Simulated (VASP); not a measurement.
# ZrPbO3 (P4/mmm) in VASP: further runs

Runs on ZrPbO3. Level: PBEsol. Tasks: single point.

All numbers are computed with VASP 6.6.1; they aren't measurements. Logs are shortened: lines on timing, memory, paths and dates and some standing lists are left out, and cuts for length are marked.

**1. The cell of the first run**

It takes space group P4/mmm (No. 123, tetragonal). The conventional cell has a = 4.198 Å, b = 4.198 Å, c = 4.030 Å, α = 90.00°, β = 90.00°, γ = 90.00°. Within 2.7 Å of Zr (site symmetry 4/mmm) lie 6 O at 2.02 to 2.10 Å. Within 3.8 Å of Pb (site symmetry 4/mmm) lie 12 O at 2.91 to 2.97 Å and 8 Zr at 3.59 Å. Within 3.0 Å of O (site symmetry mmm) lie 2 Zr at 2.10 Å and 4 Pb at 2.91 Å and 8 O at 2.91 to 2.97 Å. O (site symmetry 4/mmm) has 2 Zr at 2.02 Å within 2.7 Å.

**2. Single point, PBEsol**

Input file INCAR:

```
SYSTEM = ZrPbO3
ALGO     = Normal         ! electronic algorithm
EDIFF    = 1E-6           ! SCF threshold, eV
ENCUT    = 520            ! plane-wave cutoff, eV
GGA      = PS             ! functional
ISIF     = 2              ! what is computed and relaxed
ISMEAR   = 0              ! smearing method
LASPH    = .TRUE.         ! aspherical terms in the spheres
LCHARG   = .TRUE.         ! write CHGCAR
LELF     = .TRUE.         ! ELF
LREAL    = .FALSE.        ! projectors in reciprocal space
LVHAR    = .TRUE.       
LWAVE    = .FALSE.        ! write WAVECAR
NBANDS   = 30             ! bands
NELM     = 100            ! most SCF steps
PREC     = Accurate       ! precision mode
SIGMA    = 0.05           ! smearing width, eV
```

Input file KPOINTS:

```
k-points
0
G
  8 8 8
  0 0 0
```

Input file POSCAR:

```
ZrPbO3
1.0
    4.1980241373      0.0000000000      0.0000000000
    0.0000000000      4.1980241373      0.0000000000
    0.0000000000      0.0000000000      4.0301031718
Zr Pb O
1 1 3
Direct
    0.0000000000      0.0000000000      0.0000000000
    0.5000000000      0.5000000000      0.5000000000
    0.5000000000      0.0000000000      0.0000000000
    0.0000000000      0.0000000000      0.5000000000
    0.0000000000      0.5000000000      0.0000000000
```

Potentials or basis: VASP PAW PBE potentials, release 64 (Zr_sv, Pb_d, O).

Started as:

```console
> cat potpaw_PBE.64/Zr_sv/POTCAR potpaw_PBE.64/Pb_d/POTCAR potpaw_PBE.64/O/POTCAR > POTCAR
> mpirun -np 1 vasp_std > vasp.out
```

OUTCAR:

```text
SYSTEM = ZrPbO3
   EDIFF = 1E-6
   ENCUT = 520
   GGA = PS
   ISIF = 2
   ISMEAR = 0
   LASPH = .TRUE.
   LREAL = .FALSE.
   NELM = 100
   PREC = Accurate

 ion  position               nearest neighbor table
   1  0.000  0.000  0.000-   4 2.02   4 2.02   5 2.10   3 2.10   5 2.10   3 2.10   2 3.59   2 3.59
                             2 3.59   2 3.59   2 3.59   2 3.59   2 3.59   2 3.59
   2  0.500  0.500  0.500-   3 2.91   5 2.91   3 2.91   5 2.91   3 2.91   3 2.91   5 2.91   5 2.91
                             4 2.97   4 2.97   4 2.97   4 2.97   1 3.59   1 3.59   1 3.59   1 3.59
   3  0.500  0.000  0.000-   1 2.10   1 2.10   2 2.91   2 2.91   2 2.91   2 2.91
   4  0.000  0.000  0.500-   1 2.02   1 2.02   2 2.97   2 2.97   2 2.97   2 2.97
   5  0.000  0.500  0.000-   1 2.10   1 2.10   2 2.91   2 2.91   2 2.91   2 2.91

  LATTYP: Found a simple tetragonal cell.
 ALAT       =     4.1980241373
 C/A-ratio  =     0.9600000000

  Lattice vectors:

 A1 = (   4.1980241373,   0.0000000000,   0.0000000000)
 A2 = (   0.0000000000,   4.1980241373,   0.0000000000)
 A3 = (   0.0000000000,   0.0000000000,   4.0301031718)

Analysis of symmetry for initial positions (statically):
=====================================================================
 Subroutine PRICEL returns:
 Original cell was already a primitive cell.

 Routine SETGRP: Setting up the symmetry group for a
 simple tetragonal supercell.

 Subroutine GETGRP returns: Found 16 space group operations
 (whereof 16 operations were pure point group operations)
 out of a pool of 16 trial point group operations.

The static configuration has the point symmetry D_4h.

Analysis of symmetry for dynamics (positions and initial velocities):
=====================================================================
 Subroutine PRICEL returns:
 Original cell was already a primitive cell.

 Routine SETGRP: Setting up the symmetry group for a
 simple tetragonal supercell.

 Subroutine GETGRP returns: Found 16 space group operations
 (whereof 16 operations were pure point group operations)
 out of a pool of 16 trial point group operations.

The dynamic configuration has the point symmetry D_4h.

 Subroutine INISYM returns: Found 16 space group operations
 (whereof 16 operations are pure point group operations),
 and found     1 'primitive' translations

----------------------------------------------------------------------------------------

                                     Primitive cell

  volume of cell :      71.0241

  direct lattice vectors                    reciprocal lattice vectors
     4.198024137  0.000000000  0.000000000     0.238207301  0.000000000  0.000000000
     0.000000000  4.198024137  0.000000000     0.000000000  0.238207301  0.000000000
     0.000000000  0.000000000  4.030103172     0.000000000  0.000000000  0.248132605

  length of vectors
     4.198024137  4.198024137  4.030103172     0.238207301  0.238207301  0.248132605

  position of ions in fractional coordinates (direct lattice)
     0.000000000  0.000000000  0.000000000
     0.500000000  0.500000000  0.500000000
     0.500000000  0.000000000  0.000000000
     0.000000000  0.000000000  0.500000000
     0.000000000  0.500000000  0.000000000

  ion indices of the primitive-cell ions
   primitive index   ion index
                 1           1
                 2           2
                 3           3
                 4           4
                 5           5

----------------------------------------------------------------------------------------

 KPOINTS: k-points

Automatic generation of k-mesh.
 Grid dimensions read from file:
 generate k-points for:    8    8    8

 Generating k-lattice:

  Cartesian coordinates                     Fractional coordinates (reciprocal lattice)
     0.029775913  0.000000000  0.000000000     0.125000000  0.000000000  0.000000000
     0.000000000  0.029775913  0.000000000     0.000000000  0.125000000  0.000000000
     0.000000000  0.000000000  0.031016576     0.000000000  0.000000000  0.125000000

  Length of vectors
     0.029775913  0.029775913  0.031016576

  Shift w.r.t. Gamma in fractional coordinates (k-lattice)
     0.000000000  0.000000000  0.000000000

 Subroutine IBZKPT returns following result:
 ===========================================

 Found     75 irreducible k-points:

 Following reciprocal coordinates:
            Coordinates               Weight
  0.000000  0.000000  0.000000      1.000000
  0.125000  0.000000  0.000000      4.000000
  0.250000  0.000000  0.000000      4.000000
  0.375000  0.000000  0.000000      4.000000
  0.500000  0.000000  0.000000      2.000000
  0.125000  0.125000  0.000000      4.000000
[... 16 lines left out ...]
  0.375000  0.125000  0.125000     16.000000
  0.500000  0.125000  0.125000      8.000000
 [... further k-points ...]
   k-points           NKPTS =     75   k-points in BZ     NKDIM =     75   number of bands    NBANDS=     30
   number of dos      NEDOS =    301   number of ions     NIONS =      5
   total plane-waves  NPLWV =  30720
   dimension x,y,z NGX =    32 NGY =   32 NGZ =   30
   dimension x,y,z NGXF=    64 NGYF=   64 NGZF=   60
   ions per type =               1   1   3
   NGX,Y,Z   is equivalent  to a cutoff of  12.67, 12.67, 12.38 a.u.
   NGXF,Y,Z  is equivalent  to a cutoff of  25.34, 25.34, 24.75 a.u.
 SYSTEM =  ZrPbO3
   PREC   = accura    normal or accurate (medium, high low for compatibility)
   ISTART =      0    job   : 0-new  1-cont  2-samecut
   ICHARG =      2    charge: 1-file 2-atom 10-const
   ISPIN  =      1    spin polarized calculation?
   LNONCOLLINEAR =      F non collinear calculations
   LSORBIT =      F    spin-orbit coupling
   LASPH  =      T    aspherical Exc in radial PAW
   ENCUT  =  520.0 eV  38.22 Ry    6.18 a.u.   7.81  7.81  7.49*2*pi/ulx,y,z
   NELM   =    100;   NELMIN=  2; NELMDL= -5     # of ELM steps
   EDIFF  = 0.1E-05   stopping-criterion for ELM
   LREAL  =      F    real-space projection
   EDIFFG = 0.1E-04   stopping-criterion for IOM
   NSW    =      0    number of steps for IOM
   IBRION =     -1    ionic relax: 0-MD 1-quasi-New 2-CG
   NFREE  =      0    steps in history (QN), initial steepest desc. (CG)
   ISIF   =      2    stress and relaxation
   ISYM   =      2    0-nonsym 1-usesym 2-fastsym
   POTIM  = 0.5000    time-step for ionic-motion
   TEBEG  =    0.0;   TEEND  =   0.0 temperature during run
   PSTRESS=    0.0 pullay stress
   NELECT =      44.0000    total number of electrons
   NUPDOWN=      -1.0000    fix difference up-down
   EMIN   =  10.00;   EMAX   =-10.00  energy-range for DOS
   EFERMI =   0.00;   METHOD = LEGACY
   ISMEAR =     0;   SIGMA  =   0.05  broadening in eV -4-tet -1-fermi 0-gaus
   EFERMI_NEDOS =   21; number of points for ismear=-14 and -15
   IALGO  =     38    algorithm
   IMIX   =      4    mixing-type and parameters
     AMIX     =   0.40;   BMIX     =  1.00
     AMIX_MAG =   1.60;   BMIX_MAG =  1.00
  volume/ion in A,a.u.               =      14.20        95.86
  Fermi-wavevector in a.u.,A,eV,Ry     =   1.395587  2.637278 26.499581  1.947664
  Thomas-Fermi vector in A             =   2.519025
   LORBIT       =      0    0 simple, 1 ext, 2 COOP (PROOUT), +10 PAW based schemes
   GGA     = PS    functional components
   LHFCALC =     F    Hartree Fock is set to
   AEXX    =    0.0000 exact exchange contribution
   IVDW    =     0    specifies the selected vdW correction
   LEPSILON=     F    determine dielectric tensor
   LRPA    =     F    only Hartree local field effects (RPA)
 non-spin polarized calculation
 Gauss-broadening in eV      SIGMA  =   0.05
  energy-cutoff  :      520.00
  volume of cell :       71.02
 maximum number of plane-waves:      1944
 NGX is ok and might be reduce to    32
   NGX = 15   NGY = 15   NGZ = 15

 number of electron      43.9999990 magnetization

 Free energy of the ion-electron system (eV)
  ---------------------------------------------------
  ext. energy  EPLUGINS =         0.00000000
  ---------------------------------------------------
  free energy    TOTEN  =       -41.03438220 eV

  energy without entropy =      -41.03438220  energy(sigma->0) =      -41.03438220

 E-fermi :   5.8130     XC(G=0): -11.2789

 val. band max:        5.4798150116   @ k =   0.0000   0.0000   0.5000
 cond. band min:       7.5558352208   @ k =   0.0000   0.0000   0.5000
 fundamental gap:      2.0760202092
 Fermi energy:         5.8130283789

 k-point     1 :       0.0000    0.0000    0.0000
  band No.  band energies     occupation
      1     -41.3313      2.00000
      2     -19.6345      2.00000
      3     -19.5520      2.00000
      4     -19.5520      2.00000
      5     -11.3574      2.00000
      6     -10.9499      2.00000
[... 22 lines left out ...]
     29      12.7725      0.00000
     30      13.3346      0.00000

 k-point     2 :       0.1250    0.0000    0.0000
  band No.  band energies     occupation
      1     -41.3308      2.00000
      2     -19.6337      2.00000
      3     -19.5922      2.00000
      4     -19.5511      2.00000
      5     -11.3057      2.00000
      6     -10.9121      2.00000
[... 22 lines left out ...]
     29      13.0739      0.00000
     30      13.6204      0.00000

 k-point     3 :       0.2500    0.0000    0.0000
  band No.  band energies     occupation
      1     -41.3296      2.00000
      2     -19.6861      2.00000
      3     -19.6316      2.00000
      4     -19.5490      2.00000
      5     -11.2153      2.00000
      6     -10.8423      2.00000
[... 22 lines left out ...]
     29      13.2261      0.00000
     30      14.6158      0.00000

 k-point     4 :       0.3750    0.0000    0.0000
  band No.  band energies     occupation
      1     -41.3284      2.00000
      2     -19.7761      2.00000
      3     -19.6295      2.00000
      4     -19.5469      2.00000
      5     -11.1485      2.00000
      6     -10.7649      2.00000
[... 616 lines left out ...]
     29      13.9846      0.00000
     30      14.9763      0.00000

 k-point    23 :       0.3750    0.1250    0.1250
  band No.  band energies     occupation
      1     -41.3270      2.00000
      2     -19.7726      2.00000
      3     -19.6906      2.00000
      4     -19.5848      2.00000
      5     -10.9716      2.00000
      6     -10.6757      2.00000
[... 22 lines left out ...]
     29      14.0360      0.00000
     30      15.8449      0.00000

 k-point    24 :       0.5000    0.1250    0.1250
  band No.  band energies     occupation
      1     -41.3265      2.00000
      2     -19.8087      2.00000
      3     -19.6896      2.00000
      4     -19.5838      2.00000
      5     -10.9555      2.00000
      6     -10.6518      2.00000
[... 22 lines left out ...]
     29      14.0418      0.00000
     30      16.1538      0.00000

 [... further k-points ...]

------------------------ aborting loop because EDIFF is reached ----------------------------------------

  FORCE on cell =-STRESS in cart. coord.  units (eV):
  Direction    XX          YY          ZZ          XY          YZ          ZX
  --------------------------------------------------------------------------------------
  -------------------------------------------------------------------------------------
  Total       -1.2419263     -1.2419263      3.3762803      0.0000000      0.0000000      0.0000000
  in kB      -28.0156299    -28.0156299     76.1628251      0.0000000      0.0000000      0.0000000
  external PRESSURE =       6.7105217 kB  Pullay stress =       0.0000000 kB

 VOLUME and BASIS-vectors are now :
 -----------------------------------------------------------------------------
  energy-cutoff  :      520.00
  volume of cell :       71.02
      direct lattice vectors                 reciprocal lattice vectors
     4.198024137  0.000000000  0.000000000     0.238207301  0.000000000  0.000000000
     0.000000000  4.198024137  0.000000000     0.000000000  0.238207301  0.000000000
     0.000000000  0.000000000  4.030103172     0.000000000  0.000000000  0.248132605

 POSITION                                       TOTAL-FORCE (eV/Angst)
 -----------------------------------------------------------------------------------
      0.00000      0.00000      0.00000         0.000000      0.000000      0.000000
      2.09901      2.09901      2.01505         0.000000      0.000000      0.000000
      2.09901      0.00000      0.00000         0.000000      0.000000      0.000000
      0.00000      0.00000      2.01505         0.000000      0.000000      0.000000
      0.00000      2.09901      0.00000         0.000000      0.000000      0.000000
 -----------------------------------------------------------------------------------
    total drift:                                0.000000      0.000000     -0.000000

  FREE ENERGIE OF THE ION-ELECTRON SYSTEM (eV)
  ---------------------------------------------------
  free  energy   TOTEN  =       -41.0343822016 eV

  energy  without entropy=      -41.0343822016  energy(sigma->0) =      -41.03438220
```

Wall time 4.2 min (1 thread of Oxide Virtual Turin-like, shared host); peak memory 0.25 GiB.

What came out:

- Free energy: -41.0344 eV
- Pressure: 0.7 GPa
- Band gap on the k mesh: 2.08 eV

Caveat: the stress differs along the axes, from -3 to 8 GPa; the PAW data sets were made with another functional, which shifts forces and pressure a little; spin-orbit coupling is left out, which moves the levels of the heavy elements. A k mesh can miss the band edges.

**3. Single point, PBEsol**

INCAR, as its differences from that of step 2:

```diff
@@ -2,3 +2,3 @@
 ALGO     = Normal         ! electronic algorithm
-EDIFF    = 1E-6           ! SCF threshold, eV
+EDIFF    = 1E-7           ! SCF threshold, eV
 ENCUT    = 520            ! plane-wave cutoff, eV
@@ -14,3 +14,3 @@
 NBANDS   = 30             ! bands
-NELM     = 100            ! most SCF steps
+NELM     = 60             ! most SCF steps
 PREC     = Accurate       ! precision mode
```

KPOINTS is that of step 2.

POSCAR, as its differences from that of step 2:

```diff
@@ -2,5 +2,5 @@
 1.0
-    4.1980241373      0.0000000000      0.0000000000
-    0.0000000000      4.1980241373      0.0000000000
-    0.0000000000      0.0000000000      4.0301031718
+    4.0744804903      0.0000000000      0.0000000000
+    0.0000000000      4.0744804903      0.0000000000
+    0.0000000000      0.0000000000      4.2782045149
 Zr Pb O
```

Potentials or basis: VASP PAW PBE potentials, release 64 (Zr_sv, Pb_d, O).

Started as:

```console
> cat potpaw_PBE.64/Zr_sv/POTCAR potpaw_PBE.64/Pb_d/POTCAR potpaw_PBE.64/O/POTCAR > POTCAR
> mpirun -np 1 vasp_std > vasp.out
```

Wall time 3.4 min (1 thread of Oxide Virtual Turin-like, shared host); peak memory 0.25 GiB.

Results (log left out):

```
Free energy            : -41.0163 eV
Pressure               : 0.9 GPa
Band gap on the k mesh : 2.14 eV (least direct gap 2.17 eV)
```

Stress tensor (GPa, compression positive):
```
 4.45  0.00  0.00
 0.00  4.45  0.00
 0.00  0.00 -6.31
```

Levels at points of the mesh, in eV from the valence-band top:
| k point | band 18 | band 19 | band 20 | band 21 | band 22 | band 23 | band 24 | band 25 | band 26 | band 27 |
| --- | --- | --- | --- | --- | --- | --- | --- | --- | --- | --- |
| (0.00, 0.00, 0.00) | -1.09 | -1.09 | -0.59 | -0.40 | -0.40 | 3.57 | 3.57 | 3.69 | 6.16 | 6.52 |
| (0.50, 0.00, 0.00) | -1.50 | -1.38 | -0.64 | -0.45 | -0.03 | 2.14 | 3.63 | 4.90 | 5.14 | 6.67 |
| (0.50, 0.50, 0.00) | -2.38 | -2.38 | -2.02 | -1.04 | 0.00 | 3.95 | 4.52 | 4.52 | 6.05 | 6.05 |
| (0.00, 0.00, 0.50) | -1.60 | -1.39 | -0.44 | -0.44 | -0.26 | 2.42 | 3.71 | 4.92 | 4.92 | 6.56 |
| (0.50, 0.00, 0.50) | -2.27 | -1.95 | -1.57 | -0.72 | -0.12 | 4.13 | 4.36 | 4.37 | 5.49 | 6.08 |
| (0.50, 0.50, 0.50) | -3.90 | -3.54 | -0.20 | -0.20 | -0.02 | 5.59 | 5.59 | 5.61 | 7.10 | 7.10 |

Caveat: the stress differs along the axes, from -6 to 4 GPa; the PAW data sets were made with another functional, which shifts forces and pressure a little; spin-orbit coupling is left out, which moves the levels of the heavy elements.
